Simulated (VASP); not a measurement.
# BaO (Fm-3m) in VASP: single point with PBEsol

Aim: the single point of BaO with PBEsol.

All numbers are computed with VASP 6.6.1; they aren't measurements. Logs are shortened: lines on timing, memory, paths and dates and some standing lists are left out, and cuts for length are marked.

### 1 The cell of the first run

It takes space group Fm-3m (No. 225, cubic). The conventional cell has a = 5.523 Å, b = 5.523 Å, c = 5.523 Å, α = 90.00°, β = 90.00°, γ = 90.00°. Ba (site symmetry m-3m) has 6 O at 2.76 Å within 3.6 Å. Within 3.6 Å of O (site symmetry m-3m) lie 6 Ba at 2.76 Å.

### 2 Single point, PBEsol, non-collinear spin, zero start, spin-orbit coupling

INCAR

```
PREC = Accurate
ENCUT = 520
EDIFF = 1E-7
ISMEAR = 0
SIGMA = 0.01
LREAL = False
LASPH = True
NELM = 150
ALGO = Normal
ISIF = 2
LWAVE = False
LCHARG = True
LNONCOLLINEAR = True
MAGMOM = 0 0 0 0 0 0
LORBIT = 11
LSORBIT = True
GGA_COMPAT = False
LORBMOM = True
GGA = PS
LVHAR = True
NBANDS = 28
```

KPOINTS

```
Automatic mesh
0
Gamma
  7 7 7
```

POSCAR

```
BaO
1.0
    0.0000000000      2.7615000000      2.7615000000
    2.7615000000      0.0000000000      2.7615000000
    2.7615000000      2.7615000000      0.0000000000
Ba O
1 1
Direct
    0.0000000000      0.0000000000      0.0000000000
    0.5000000000      0.5000000000      0.5000000000
```

Potentials or basis: VASP PAW PBE potentials, release 64 (Ba_sv, O).

On the command line:

```sh
$ cat potpaw_PBE.64/Ba_sv/POTCAR potpaw_PBE.64/O/POTCAR > POTCAR
$ mpirun -np 1 vasp_ncl > vasp.out
```

OUTCAR:

```text
PREC = Accurate
   ENCUT = 520
   EDIFF = 1E-7
   ISMEAR = 0
   LREAL = False
   LASPH = True
   NELM = 150
   ISIF = 2
   LNONCOLLINEAR = True
   LORBIT = 11
   LSORBIT = True
   GGA = PS

 ion  position               nearest neighbor table
   1  0.000  0.000  0.000-   2 2.76   2 2.76   2 2.76   2 2.76   2 2.76   2 2.76
   2  0.500  0.500  0.500-   1 2.76   1 2.76   1 2.76   1 2.76   1 2.76   1 2.76

  LATTYP: Found a face centered cubic cell.
 ALAT       =     5.5230000000

  Lattice vectors:

 A1 = (   0.0000000000,   2.7615000000,   2.7615000000)
 A2 = (   2.7615000000,   0.0000000000,   2.7615000000)
 A3 = (   2.7615000000,   2.7615000000,   0.0000000000)

Analysis of symmetry for initial positions (statically):
=====================================================================
 Subroutine PRICEL returns:
 Original cell was already a primitive cell.

 Routine SETGRP: Setting up the symmetry group for a
 face centered cubic supercell.

 Subroutine GETGRP returns: Found 48 space group operations
 (whereof 48 operations were pure point group operations)
 out of a pool of 48 trial point group operations.

The static configuration has the point symmetry O_h .

Analysis of symmetry for dynamics (positions and initial velocities):
=====================================================================
 Subroutine PRICEL returns:
 Original cell was already a primitive cell.

 Routine SETGRP: Setting up the symmetry group for a
 face centered cubic supercell.

 Subroutine GETGRP returns: Found 48 space group operations
 (whereof 48 operations were pure point group operations)
 out of a pool of 48 trial point group operations.

The dynamic configuration has the point symmetry O_h .

Analysis of structural, dynamic, and magnetic symmetry:
=====================================================================
 Subroutine PRICEL returns:
 Original cell was already a primitive cell.

 Routine SETGRP: Setting up the symmetry group for a
 face centered cubic supercell.

 Subroutine GETGRP returns: Found 48 space group operations
 (whereof 48 operations were pure point group operations)
 out of a pool of 48 trial point group operations.

The overall configuration has the point symmetry O_h .

 Subroutine INISYM returns: Found 48 space group operations
 (whereof 48 operations are pure point group operations),
 and found     1 'primitive' translations

----------------------------------------------------------------------------------------

                                     Primitive cell

  volume of cell :      42.1177

  direct lattice vectors                    reciprocal lattice vectors
     0.000000000  2.761500000  2.761500000    -0.181061018  0.181061018  0.181061018
     2.761500000  0.000000000  2.761500000     0.181061018 -0.181061018  0.181061018
     2.761500000  2.761500000  0.000000000     0.181061018  0.181061018 -0.181061018

  length of vectors
     3.905350752  3.905350752  3.905350752     0.313606882  0.313606882  0.313606882

  position of ions in fractional coordinates (direct lattice)
     0.000000000  0.000000000  0.000000000
     0.500000000  0.500000000  0.500000000

  ion indices of the primitive-cell ions
   primitive index   ion index
                 1           1
                 2           2

----------------------------------------------------------------------------------------

 KPOINTS: Automatic mesh

Automatic generation of k-mesh.
 Grid dimensions read from file:
 generate k-points for:    7    7    7

 Generating k-lattice:

  Cartesian coordinates                     Fractional coordinates (reciprocal lattice)
    -0.025865860  0.025865860  0.025865860     0.142857143  0.000000000  0.000000000
[... 92 lines left out ...]
 number of electron      16.0000000 magnetization       0.0000000      0.0000000      0.0000000

 number of electron      15.9999998 magnetization      -0.0000000      0.0000000      0.0000000

 number of electron      15.9999998 magnetization       0.0000000     -0.0000000     -0.0000000

 Free energy of the ion-electron system (eV)
  ---------------------------------------------------
  ext. energy  EPLUGINS =         0.00000000
  ---------------------------------------------------
  free energy    TOTEN  =       -12.59594516 eV

  energy without entropy =      -12.59594516  energy(sigma->0) =      -12.59594516

 E-fermi :   1.8198     XC(G=0):  -9.8973

 val. band max:        1.7477989477   @ k =  -0.4286   0.4286   0.0000
 cond. band min:       3.6872121505   @ k =   0.4286   0.4286   0.0000
 fundamental gap:      1.9394132029
 Fermi energy:         1.8198472812

 k-point     1 :       0.0000    0.0000    0.0000
  band No.  band energies     occupation
      1     -24.0786      1.00000
      2     -24.0786      1.00000
      3     -13.1890      1.00000
      4     -13.1890      1.00000
      5      -9.9393      1.00000
      6      -9.9393      1.00000
[... 609 lines left out ...]
     27      13.3313      0.00000
     28      13.3313      0.00000

------------------------ aborting loop because EDIFF is reached ----------------------------------------

  FORCE on cell =-STRESS in cart. coord.  units (eV):
  Direction    XX          YY          ZZ          XY          YZ          ZX
  --------------------------------------------------------------------------------------
  -------------------------------------------------------------------------------------
  Total        0.1089021      0.1089021      0.1089021      0.0000000      0.0000000     -0.0000000
  in kB        4.1426812      4.1426812      4.1426812      0.0000000      0.0000000     -0.0000000
  external PRESSURE =       4.1426812 kB  Pullay stress =       0.0000000 kB

 VOLUME and BASIS-vectors are now :
 -----------------------------------------------------------------------------
  energy-cutoff  :      520.00
  volume of cell :       42.12
      direct lattice vectors                 reciprocal lattice vectors
     0.000000000  2.761500000  2.761500000    -0.181061018  0.181061018  0.181061018
     2.761500000  0.000000000  2.761500000     0.181061018 -0.181061018  0.181061018
     2.761500000  2.761500000  0.000000000     0.181061018  0.181061018 -0.181061018

 POSITION                                       TOTAL-FORCE (eV/Angst)
 -----------------------------------------------------------------------------------
      0.00000      0.00000      0.00000         0.000000      0.000000     -0.000000
      2.76150      2.76150      2.76150         0.000000     -0.000000      0.000000
 -----------------------------------------------------------------------------------
    total drift:                                0.000000      0.000000      0.000000

  FREE ENERGIE OF THE ION-ELECTRON SYSTEM (eV)
  ---------------------------------------------------
  free  energy   TOTEN  =       -12.5959451594 eV

  energy  without entropy=      -12.5959451594  energy(sigma->0) =      -12.59594516

 orbital moment (x)

 # of ion     p       d       tot
 ----------------------------------------
  1         0.000  -0.000  -0.000
  2         0.000   0.000   0.000
 ----------------------------------------
            0.000  -0.000  -0.000

 orbital moment (y)

 # of ion     p       d       tot
 ----------------------------------------
  1         0.000   0.000   0.000
  2         0.000   0.000   0.000
 ----------------------------------------
            0.000   0.000   0.000

 orbital moment (z)

 # of ion     p       d       tot
 ----------------------------------------
  1         0.000   0.000   0.000
  2         0.000   0.000   0.000
 ----------------------------------------
            0.000   0.000   0.000

 Spin-Orbit-Coupling matrix elements

 Ion:    1  E_soc:     -0.3934393
 l=   1
     0.0000000    -0.0653870    -0.0653870
    -0.0653870     0.0000000    -0.0653870
    -0.0653870    -0.0653870     0.0000000
 l=   2
     0.0000000    -0.0000126     0.0000000    -0.0000126    -0.0001737
    -0.0000126     0.0000000    -0.0001303    -0.0000126    -0.0000434
     0.0000000    -0.0001303     0.0000000    -0.0001303     0.0000000
    -0.0000126    -0.0000126    -0.0001303     0.0000000    -0.0000434
    -0.0001737    -0.0000434     0.0000000    -0.0000434     0.0000000
 l=   3
     0.0000000     0.0000000     0.0000000     0.0000000     0.0000000     0.0000000     0.0000000
     0.0000000     0.0000000     0.0000000     0.0000000     0.0000000     0.0000000     0.0000000
     0.0000000     0.0000000     0.0000000     0.0000000     0.0000000     0.0000000     0.0000000
     0.0000000     0.0000000     0.0000000     0.0000000     0.0000000     0.0000000     0.0000000
     0.0000000     0.0000000     0.0000000     0.0000000     0.0000000     0.0000000     0.0000000
     0.0000000     0.0000000     0.0000000     0.0000000     0.0000000     0.0000000     0.0000000
     0.0000000     0.0000000     0.0000000     0.0000000     0.0000000     0.0000000     0.0000000

 Ion:    2  E_soc:     -0.0005648
 l=   1
     0.0000000    -0.0000941    -0.0000941
    -0.0000941     0.0000000    -0.0000941
    -0.0000941    -0.0000941     0.0000000
 l=   2
     0.0000000     0.0000000     0.0000000     0.0000000     0.0000000
     0.0000000     0.0000000     0.0000000     0.0000000     0.0000000
     0.0000000     0.0000000     0.0000000     0.0000000     0.0000000
     0.0000000     0.0000000     0.0000000     0.0000000     0.0000000
     0.0000000     0.0000000     0.0000000     0.0000000     0.0000000
 l=   3
     0.0000000     0.0000000     0.0000000     0.0000000     0.0000000     0.0000000     0.0000000
     0.0000000     0.0000000     0.0000000     0.0000000     0.0000000     0.0000000     0.0000000
     0.0000000     0.0000000     0.0000000     0.0000000     0.0000000     0.0000000     0.0000000
     0.0000000     0.0000000     0.0000000     0.0000000     0.0000000     0.0000000     0.0000000
     0.0000000     0.0000000     0.0000000     0.0000000     0.0000000     0.0000000     0.0000000
     0.0000000     0.0000000     0.0000000     0.0000000     0.0000000     0.0000000     0.0000000
     0.0000000     0.0000000     0.0000000     0.0000000     0.0000000     0.0000000     0.0000000

 total charge

# of ion       s       p       d       tot
------------------------------------------
    1        2.014   5.609   0.348   7.971
    2        1.555   3.361   0.000   4.916
--------------------------------------------------
tot          3.569   8.970   0.348  12.887

 magnetization (x)

# of ion       s       p       d       tot
------------------------------------------
    1        0.000  -0.000   0.000  -0.000
    2       -0.000  -0.000   0.000  -0.000
--------------------------------------------------
tot         -0.000  -0.000   0.000  -0.000

 magnetization (y)

# of ion       s       p       d       tot
------------------------------------------
    1        0.000   0.000   0.000   0.000
    2       -0.000   0.000   0.000  -0.000
--------------------------------------------------
tot         -0.000   0.000   0.000  -0.000

 magnetization (z)

# of ion       s       p       d       tot
------------------------------------------
    1       -0.000  -0.000   0.000  -0.000
    2        0.000  -0.000   0.000  -0.000
--------------------------------------------------
tot         -0.000  -0.000   0.000  -0.000
```

Run time: 1.7 min. Hardware: 1 thread of Intel Xeon 8259CL, shared host; peak memory 0.29 GiB.

What came out:

```yaml
Free_energy: -12.5959 eV
Pressure: 0.4 GPa
Net_moment: 0.00 μB per cell
Valence_electrons_inside_the_program's_atomic_spheres: Ba 7.97; O 4.92
```

Moments on the atoms (μB; x, y, z):
```
Ba  0.00 0.00 0.00
O   0.00 0.00 0.00
```

Caveat: the PAW data sets were made with another functional, which shifts forces and pressure a little.
